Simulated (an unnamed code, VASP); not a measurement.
# Al2O3 (partly crystallised Al2O3) in two plane-wave programs

One calculation is typed for both programs; each brings its own data sets. How far apart do they land? The cell is taken from a series of runs on this material, whose earlier steps may have relaxed, scaled, displaced or heated it; both programs get it as it stands.

Calculated with the unnamed code; plane waves, with VASP 6.6.1 beside it; r2SCAN.

### 1. Starting point

The cell holds 155 atoms: 62 Al and 93 O. Its edges and angles: a = 11.604 Å, b = 11.604 Å, c = 11.604 Å, α = 90.0°, β = 90.0°, γ = 90.0°. As first built, before any earlier steps moved the atoms or strained the cell (in the runner's words): 155 atoms (62 Al, 93 O) placed at random at 3.36 g/cm^3, melted at 5000 K for 10 ps at fixed volume with the Morse and Coulomb pair potential with partial charges (Pedone, Malavasi, Menziani, Cormack and Segre, J. Phys. Chem. B 110, 11780 (2006)). Quenched from 5000 K to 300 K at 20 K/ps and fixed volume, held 5 ps, then minimised at fixed cell.

### 2. The unnamed code: single point, r2SCAN

The unnamed code runs on its PAW soft_1 files.

A single point takes one fixed geometry, so differences don't come from the geometry; what else differs is listed under the comparison.

File input.yaml:

```yaml
crystal:
  lattice:
    - [11.6041, 0.0, 0.0]
    - [0.0, 11.6041, 0.0]
    - [0.0, 0.0, 11.6041]
  atoms:
    - { symbol: Al, position: [0.65499, 0.2939, 0.50163] }
    - { symbol: Al, position: [0.72357, 0.22273, 0.01758] }
    - { symbol: Al, position: [0.77202, 0.03779, 0.86618] }
    - { symbol: Al, position: [0.65736, 0.97354, 0.11189] }
    - { symbol: Al, position: [0.00908, 0.39387, 0.57835] }
    - { symbol: Al, position: [0.48205, 0.50672, 0.70734] }
    - { symbol: Al, position: [0.48673, 0.23284, 0.91953] }
    - { symbol: Al, position: [0.20288, 0.84809, 0.97004] }
    - { symbol: Al, position: [0.17599, 0.29775, 0.24795] }
    - { symbol: Al, position: [0.01322, 0.87108, 0.48796] }
    - { symbol: Al, position: [0.96584, 0.10639, 0.17744] }
    - { symbol: Al, position: [0.76277, 0.01977, 0.61092] }
    - { symbol: Al, position: [0.99412, 0.94558, 0.7825] }
    - { symbol: Al, position: [0.26401, 0.38502, 0.64823] }
    - { symbol: Al, position: [0.28947, 0.0911, 0.81997] }
    - { symbol: Al, position: [0.37488, 0.99455, 0.56854] }
    - { symbol: Al, position: [0.21413, 0.84328, 0.69023] }
    - { symbol: Al, position: [0.41101, 0.98545, 0.03117] }
    - { symbol: Al, position: [0.88511, 0.67472, 0.38338] }
    - { symbol: Al, position: [0.0941, 0.44347, 0.8922] }
    - { symbol: Al, position: [0.43076, 0.75844, 0.89297] }
    - { symbol: Al, position: [0.84615, 0.25706, 0.71993] }
    - { symbol: Al, position: [0.92353, 0.16142, 0.45703] }
    - { symbol: Al, position: [0.47176, 0.49833, 0.96088] }
    - { symbol: Al, position: [0.61604, 0.86978, 0.47794] }
    - { symbol: Al, position: [0.48096, 0.22514, 0.17716] }
    - { symbol: Al, position: [0.04834, 0.51472, 0.23071] }
    - { symbol: Al, position: [0.47532, 0.22754, 0.67135] }
    - { symbol: Al, position: [0.70596, 0.5511, 0.55415] }
    - { symbol: Al, position: [0.23774, 0.50114, 0.42482] }
[... 119 atom lines left out ...]
    - { symbol: O, position: [0.626, 0.28127, 0.91226] }
    - { symbol: O, position: [0.9591, 0.50265, 0.1029] }
    - { symbol: O, position: [0.51918, 0.32912, 0.44228] }
    - { symbol: O, position: [0.55922, 0.51347, 0.57315] }
    - { symbol: O, position: [0.67862, 0.01951, 0.74731] }
    - { symbol: O, position: [0.83589, 0.17147, 0.84077] }
kpoints:
  mp_grid: { grid: [1, 1, 1] }
hamiltonian:
  xc: r2scan
  pseudopotentials: { kind: paw, paw: { folder: soft_1 } }
scf:
  occupations: { method: fixed }
output:
  forces: true
```

Started as:

```console
$ dft run input.yaml --threads 4 --pin off --max-ram 15872MiB --backend cpu --events-out ev --progress --plain --runs-dir out
```

Numbers of over 12 decimals in the logs are rounded to 6 here.

The program printed:

```text
Engine: dft, aarch64-unknown-linux-gnu
Pseudopotentials: kind: paw
Pseudopotential: Al, paw, valence charge 3, recommended cutoff 500 eV (meta_gga), soft_1/Al.paw
Pseudopotential: O, paw, valence charge 6, recommended cutoff 500 eV (meta_gga), soft_1/O.paw
Functional definition: r2SCAN
  parameter k0 = 0.174
  parameter k1 = 0.065
  parameter a1 = 4.9479
  exchange = r2scan_x(k0 = k0, k1 = k1, a1 = a1)
  correlation = r2scan_c
Crystal: 155 atoms, lattice volume = 1562.552 Å³
Basis set: ecut = 500 eV, 39607 PW (Γ), exchange–correlation on 360×360×360 points (64 copies of the dense FFT grid, shifted against one another)
Bands: 527, of which v1, the nominal top of the filled ones, is band 372 counted from 1 (371 counted from 0)
Symmetry: 1 space group operations
Space group: P1 (ITA 1), of the structure as read, at distance tolerance 1.2e-4 Å
k-points: 1
Non-local potential: Al, projectors of the file, l = 0: 2, l = 1: 2, l = 2: 1
Non-local potential: O, projectors of the file, l = 0: 2, l = 1: 2, l = 2: 1
PAW form: soft (Blöchl's): semilocal exchange-correlation on the pseudo side does not see the compensation charge
PAW frozen core: Al, regenerated for the run's functional (the file was generated under x = pbe(κ = 0.804, μ = 0.219515), c = pbe(β = 0.066725))
PAW frozen core: O, regenerated for the run's functional (the file was generated under x = pbe(κ = 0.804, μ = 0.219515), c = pbe(β = 0.066725))
PAW one-centre angular grid: Al, 302 points (default); XC on 160 Gauss nodes
PAW one-centre angular grid: O, 302 points (default); XC on 160 Gauss nodes
Initial density: superposition of atomic densities (chi_scale 0.1, normalization cell, long waves kept (reshape's long-wave potential 0.04 eV rms))
Initial wavefunctions: pseudopotential atomic-orbital guess
Functional: x = r2scan, c = r2scan; τ floored in thin density (d = 2e-4 eV/Å³)
SCF iter   1: F=—  HF=-86679.465264 eV  |F-HF|=—  |Δ(HF+E_count)|=         —  Δρ=1.30e-1  dr2=2.72e2  dr2_τ=2.77e1  ethr=3.10e-3  ⟨swp⟩=5.0  Hψ=1592  notcnv=0  defer=148
preconditioner: auto → Resta (q_TF=auto, 2.411 Å⁻¹)  ε∞=3.0  [insulator: Δε(μ)=5.930 eV  Ē_g=18.287 eV  n_scr=364 (ndim 8)  ℏωp=25.6 eV  f_vac=0.000  ε∞_Penn≈3.0]
SCF iter   2: F=—  HF=-86622.453436 eV  |F-HF|=—  |Δ(HF+E_count)|=    5.70e1  Δρ=4.60e-2  dr2=1.98e1  dr2_τ=5.46e0  ethr=3.10e-3  ⟨swp⟩=4.0  Hψ=1171  notcnv=0  defer=151
SCF iter   3: F=—  HF=-86628.322096 eV  |F-HF|=—  |Δ(HF+E_count)|=    5.87e0  Δρ=2.32e-2  dr2=5.49e0  dr2_τ=3.85e-1  ethr=2.65e-3  ⟨swp⟩=2.0  Hψ=385  notcnv=0  defer=110
automatic band count: iteration 3 solves 488 bands in place of 527: the levels show a gap, and the empty bands left out lie too high to hold charge; the band table lists the bands solved (type scf.n_extra_bands for more)
SCF iter   4: F=—  HF=-86628.410597 eV  |F-HF|=—  |Δ(HF+E_count)|=   8.85e-2  Δρ=3.42e-3  dr2=1.25e-1  dr2_τ=1.84e-2  ethr=7.37e-4  ⟨swp⟩=3.0  Hψ=871  notcnv=0  defer=112
SCF iter   5: F=—  HF=-86628.395023 eV  |F-HF|=—  |Δ(HF+E_count)|=   1.56e-2  Δρ=1.19e-3  dr2=1.45e-2  dr2_τ=2.14e-3  ethr=1.68e-5  ⟨swp⟩=2.0  Hψ=685  notcnv=0  defer=114
SCF iter   6: F=—  HF=-86628.395876 eV  |F-HF|=—  |Δ(HF+E_count)|=   8.53e-4  Δρ=2.91e-4  dr2=1.15e-3  dr2_τ=1.13e-4  ethr=1.95e-6  ⟨swp⟩=2.0  Hψ=695  notcnv=0  defer=114
SCF iter   7: F=—  HF=-86628.395961 eV  |F-HF|=—  |Δ(HF+E_count)|=   8.55e-5  Δρ=9.99e-5  dr2=1.15e-4  dr2_τ=1.43e-5  ethr=1.54e-7  ⟨swp⟩=2.0  Hψ=744  notcnv=0  defer=114
SCF iter   8: F=—  HF=-86628.395996 eV  |F-HF|=—  |Δ(HF+E_count)|=   3.48e-5  Δρ=2.63e-5  dr2=8.60e-6  dr2_τ=1.02e-6  ethr=1.54e-8  ⟨swp⟩=2.0  Hψ=735  notcnv=0  defer=110
SCF iter   9: F=—  HF=-86628.396573 eV  |F-HF|=—  |Δ(HF+E_count)|=   5.77e-4  Δρ=6.83e-6  dr2=5.21e-7  dr2_τ=6.03e-8  ethr=1.16e-9  ⟨swp⟩=2.0  Hψ=779  notcnv=0  defer=109
SCF iter  10: F=—  HF=-86628.396573 eV  |F-HF|=—  |Δ(HF+E_count)|=   5.43e-8  Δρ=3.89e-6  dr2=1.68e-7  dr2_τ=2.61e-8  ethr=1.34e-11  ⟨swp⟩=4.0  Hψ=1526  notcnv=0
SCF iter  11: F=-86628.396573 eV  HF=-86628.396573 eV  |F-HF|=2.34e-9  |Δ(HF+E_count)|=   2.79e-8  Δρ=5.75e-7  dr2=4.65e-9  dr2_τ=3.69e-10  ethr=1.34e-11  ⟨swp⟩=4.0  Hψ=1282  notcnv=0
SCF 1 converged in 11 iterations: F = -86628.396573 eV  dr2 = 4.65e-9
  greatest PAW one-centre occupation: 0.870 electrons in one spin orbital (limit 2), on the O atom at site 151 (counted from 0), in its partial waves of l = 0
SCF converged after 11 iterations
Free energy (F): -86628.396573 eV
Harris-Foulkes:  -86628.396573 eV  (|F-HF|=2.34e-9)
Internal energy: -86628.396573 eV  (E = F + TS)
E sigma→0 (E₀):  -86628.396573 eV
Fermi energy:    6.074265 eV
--- Per-component energies (eV) ---
  E_band       = -930.955819
  E_kinetic    = 17649.299817
  E_local      = -35321.577564  (includes V_loc(G=0)·N_el)
  E_nonlocal   = 5363.194660
  E_hartree    = 13398.748229
  E_xc         = -8932.020775
  E_vxc        = -11693.638539  (∫ρ·V_xc dr)
  E_paw        = -44813.557041  (= ΣΔE_a)
  E_vpaw       = -4445.443378  (= ΣTr[D̂ρ^β])
  E_aug_tail   = 0.025687  (compensation charges beyond the density's cutoff)
  E_vtau       = 719.685211  (kinetic-family band-sum trace: ∫τ·v_τ [+ j·A + Jᵃ·Aᵃ] dr)
  E_ewald      = -33965.812359
  E_core_change = -6.697227  (= ΣΔE_core)
  E_smearing   = -0.000000  (= −TS)
  E_closure    = -0.000000  (closes the sum)
  Σ components = -86628.396573   (vs F -86628.396573, Δ=0.00e0)
--- Forces (eV/Å), atoms counted from 1 ---
  atom   1  Al    -0.55617948     0.21947702     0.00954112
  atom   2  Al    -0.33316670     0.21657397     0.23069035
  atom   3  Al    -0.17843912    -0.15639023    -0.10108212
  atom   4  Al    -0.12545154     0.02487054    -0.34411810
  atom   5  Al    -0.24072199     0.05804819    -0.12502234
  atom   6  Al    -0.28999329     0.18948086    -0.11298995
  atom   7  Al    -0.28288410     0.18905295     0.70588434
  atom   8  Al     0.26990170    -0.52932238     0.07985671
  atom   9  Al    -0.46404673     0.23537485    -0.24416462
  atom  10  Al     0.07034954    -0.70805013    -0.51298225
  atom  11  Al     0.21180964     0.48614309     0.04544904
  atom  12  Al     0.03484568    -1.11733957     0.55996994
  atom  13  Al    -0.67198479    -0.07721560    -0.08998628
  atom  14  Al    -0.07842926     0.28785284     0.22221262
  atom  15  Al     0.06150857     0.51309074     0.20854374
  atom  16  Al     0.21467574     0.03372589    -0.03086351
  atom  17  Al     0.03614616    -0.54246509    -0.18545844
  atom  18  Al     0.28691191     0.05679527    -0.23752021
  atom  19  Al     0.30995868    -0.15163306     0.00498654
  atom  20  Al     0.65538053    -0.20946786    -0.16090839
  atom  21  Al     0.66654502    -0.18618361    -0.39900712
  atom  22  Al    -0.12231430    -0.05615384    -0.56021618
  atom  23  Al     0.01911610     0.35154019     0.58166099
  atom  24  Al     0.30817377     0.08908154    -0.03557947
[...]
atom 148  O     -0.25471058     0.19431143    -0.15471879
  atom 149  O      0.73446170     0.01967582    -0.34571609
  atom 150  O      0.62484446     0.47930314    -0.50304369
  atom 151  O      0.02749082    -0.44626943    -0.15421495
  atom 152  O      0.02002242    -0.55432658    -0.40864236
  atom 153  O      0.17560215     0.33766778     0.10558008
  atom 154  O     -0.18427537     0.54758322    -0.36449205
  atom 155  O      0.28807913     0.13422196     0.72040270
  max |Σ_I F_I| component: 9.43e-5 eV/Å
```

It took 60 s on 4 threads of Arm Neoverse V2, shared host; peak memory 4.6 GiB.

Reading the cycles: dr2 is the Hartree energy of the density residual (eV), the measure of convergence; HF is the Harris–Foulkes estimate of the energy, which meets the free energy F at convergence.

### 3. VASP: single point, r2SCAN

The same cell, functional and mesh now go to VASP, with its own data sets.

Lines of VASP's logs that name or quote its potential files are left out.

File INCAR:

```
SYSTEM = Al2O3
PREC = Accurate
ENCUT = 580
EDIFF = 1E-06
NELM = 120
ISMEAR = 0
SIGMA = 0.01
LREAL = Auto
ALGO = Normal
METAGGA = R2SCAN
LASPH = .TRUE.
NBANDS = 480
LORBIT = 11
LWAVE = .FALSE.
LCHARG = .FALSE.
ISIF = 2
GGA_COMPAT = .FALSE.
EFERMI = MIDGAP
LMIXTAU = .TRUE.
```

File POSCAR:

```
Al2O3
1.0
   11.6041000000      0.0000000000      0.0000000000
    0.0000000000     11.6041000000      0.0000000000
    0.0000000000      0.0000000000     11.6041000000
Al O
62 93
Direct
    0.6549900000      0.2939000000      0.5016300000
    0.7235700000      0.2227300000      0.0175800000
    0.7720200000      0.0377900000      0.8661800000
    0.6573600000      0.9735400000      0.1118900000
    0.0090800000      0.3938700000      0.5783500000
    0.4820500000      0.5067200000      0.7073400000
    0.4867300000      0.2328400000      0.9195300000
    0.2028800000      0.8480900000      0.9700400000
    0.1759900000      0.2977500000      0.2479500000
    0.0132200000      0.8710800000      0.4879600000
    0.9658400000      0.1063900000      0.1774400000
    0.7627700000      0.0197700000      0.6109200000
    0.9941200000      0.9455800000      0.7825000000
    0.2640100000      0.3850200000      0.6482300000
    0.2894700000      0.0911000000      0.8199700000
    0.3748800000      0.9945500000      0.5685400000
    0.2141300000      0.8432800000      0.6902300000
    0.4110100000      0.9854500000      0.0311700000
    0.8851100000      0.6747200000      0.3833800000
    0.0941000000      0.4434700000      0.8922000000
    0.4307600000      0.7584400000      0.8929700000
    0.8461500000      0.2570600000      0.7199300000
    0.9235300000      0.1614200000      0.4570300000
    0.4717600000      0.4983300000      0.9608800000
    0.6160400000      0.8697800000      0.4779400000
    0.4809600000      0.2251400000      0.1771600000
    0.0483400000      0.5147200000      0.2307100000
    0.4753200000      0.2275400000      0.6713500000
    0.7059600000      0.5511000000      0.5541500000
    0.2377400000      0.5011400000      0.4248200000
[... 119 atom lines left out ...]
    0.6260000000      0.2812700000      0.9122600000
    0.9591000000      0.5026500000      0.1029000000
    0.5191800000      0.3291200000      0.4422800000
    0.5592200000      0.5134700000      0.5731500000
    0.6786200000      0.0195100000      0.7473100000
    0.8358900000      0.1714700000      0.8407700000
```

File KPOINTS:

```
Automatic mesh
0
Gamma
1 1 1
0 0 0
```

The projector-augmented-wave data sets are Al and O (PBE family, release 64).

Started as:

```console
$ export OMP_NUM_THREADS=3
$ mpirun -np 1 vasp_gam
```

The program printed:

```text
[banner, memory and clock lines left out]
running    1 mpi-ranks, on    1 nodes
[...]
Offloading initialized ...    1 GPUs detected
[...]
|                                                                             |
|               ----> ADVICE to this user running VASP <----                  |
|                                                                             |
|     You enforced a specific xc type in the INCAR file but a different       |
|     [... a line on the potential file left out ...]
|     I HOPE YOU KNOW WHAT YOU ARE DOING!                                     |
|                                                                             |

 LDA part: xc-table for (None), standard interpolation
 POSCAR, INCAR and KPOINTS ok, starting setup
[...]
entering main loop
       N       E                     dE             d eps       ncg     rms          rms(c)
DAV:   1     0.645021110783E+04    0.64502E+04   -0.48251E+05   968   0.174E+03
DAV:   2    -0.122041674695E+04   -0.76706E+04   -0.74121E+04  1176   0.394E+02
DAV:   3    -0.182286888286E+04   -0.60245E+03   -0.59804E+03  1128   0.114E+02
DAV:   4    -0.183344835477E+04   -0.10579E+02   -0.10538E+02  1128   0.166E+01
[...]
DAV:  16    -0.146525061902E+04    0.93567E-05   -0.66312E-05  1088   0.241E-02    0.119E-02
DAV:  17    -0.146525061721E+04    0.18110E-05   -0.24942E-05  1152   0.121E-02    0.698E-03
DAV:  18    -0.146525061638E+04    0.82625E-06   -0.89935E-06  1064   0.570E-03
   1 F= -.14652506E+04 E0= -.14652506E+04  d E =0.000000E+00
```

Hardware: 1 × NVIDIA H100 80GB HBM3 (shared with other runs) with 1 MPI rank × 3 threads of AMD EPYC 7R13 (Zen 3), shared host.

OUTCAR, selected parts (step 3):

```text
  FREE ENERGIE OF THE ION-ELECTRON SYSTEM (eV)
  ---------------------------------------------------
  free  energy   TOTEN  =     -1465.2506163816 eV

  energy  without entropy=    -1465.2506163816  energy(sigma->0) =    -1465.25061638
```

The run ends at a pressure of -4.80 GPa, with forces up to 1.6 eV/Å.

### 4. Differences

Known differences besides the potentials themselves: VASP keeps PBE cores, the unnamed code makes them for the functional; fixed occupations in the unnamed code, narrow Gaussian smearing in VASP; the cutoff is 500 eV in the unnamed code and 580 eV in VASP (PREC = Accurate, projectors in real space). Total energies have different zeros and are not compared.

Both answers:

| quantity | unnamed code | VASP | difference |
| --- | --- | --- | --- |
| gap on the k mesh (eV) | 4.312 | 4.320 | -0.008 |

Forces on 9 of the 155 atoms, those with the largest forces and the largest differences (eV/Å; atoms numbered as in POSCAR):

| atom | unnamed code x, y, z | VASP x, y, z |
| --- | --- | --- |
| Al12 | 0.035, -1.117, 0.560 | 0.040, -1.102, 0.583 |
| Al33 | -0.154, 0.786, -0.267 | -0.189, 0.761, -0.264 |
| O79 | 0.442, -1.121, 0.073 | 0.454, -1.146, 0.075 |
| O84 | -0.557, -0.612, 0.820 | -0.569, -0.603, 0.824 |
| O110 | -0.080, -0.327, -0.184 | -0.115, -0.343, -0.199 |
| O113 | 0.135, 1.040, 0.695 | 0.139, 1.055, 0.703 |
| O124 | -0.659, 1.025, 0.308 | -0.669, 1.045, 0.306 |
| O134 | 0.995, 0.223, 0.571 | 1.000, 0.227, 0.586 |
| O142 | 1.292, 0.771, -0.361 | 1.338, 0.794, -0.370 |

The forces differ by 13 meV/Å r.m.s., which is 3.3 % of the r.m.s. force of 0.402 eV/Å (both taken over all components). A gap on the mesh is an upper bound, since the band edges may lie between its points.

### 5. What came out

| Quantity | Value |
| --- | --- |
| r.m.s. force difference (single point, r2SCAN) | 3.3 % of the r.m.s. force |

In words: The r.m.s. force difference is 3.3 % of the r.m.s. force (single point, r2SCAN), beyond the 3 % picked in this series as the mark of a large difference. What causes the difference of the single point, r2SCAN pair stays open here. How closely two codes agree says nothing of how well the functional describes the real material.

[Lines on the potential files, build, host, timing and source positions are cut from VASP's logs without a mark.]

[Logs are printed without paths, hosts, clocks, repeated set-up lines and the standing remarks that a program may print on its own settings, such as how far it seeks lower states.]

[Hosts, paths, dates, database ids (printed as entryN), source tags and the programs' standing remarks are cut or masked in the printed files.]

[VASP runs that did not converge can be left out without a line of their own.]
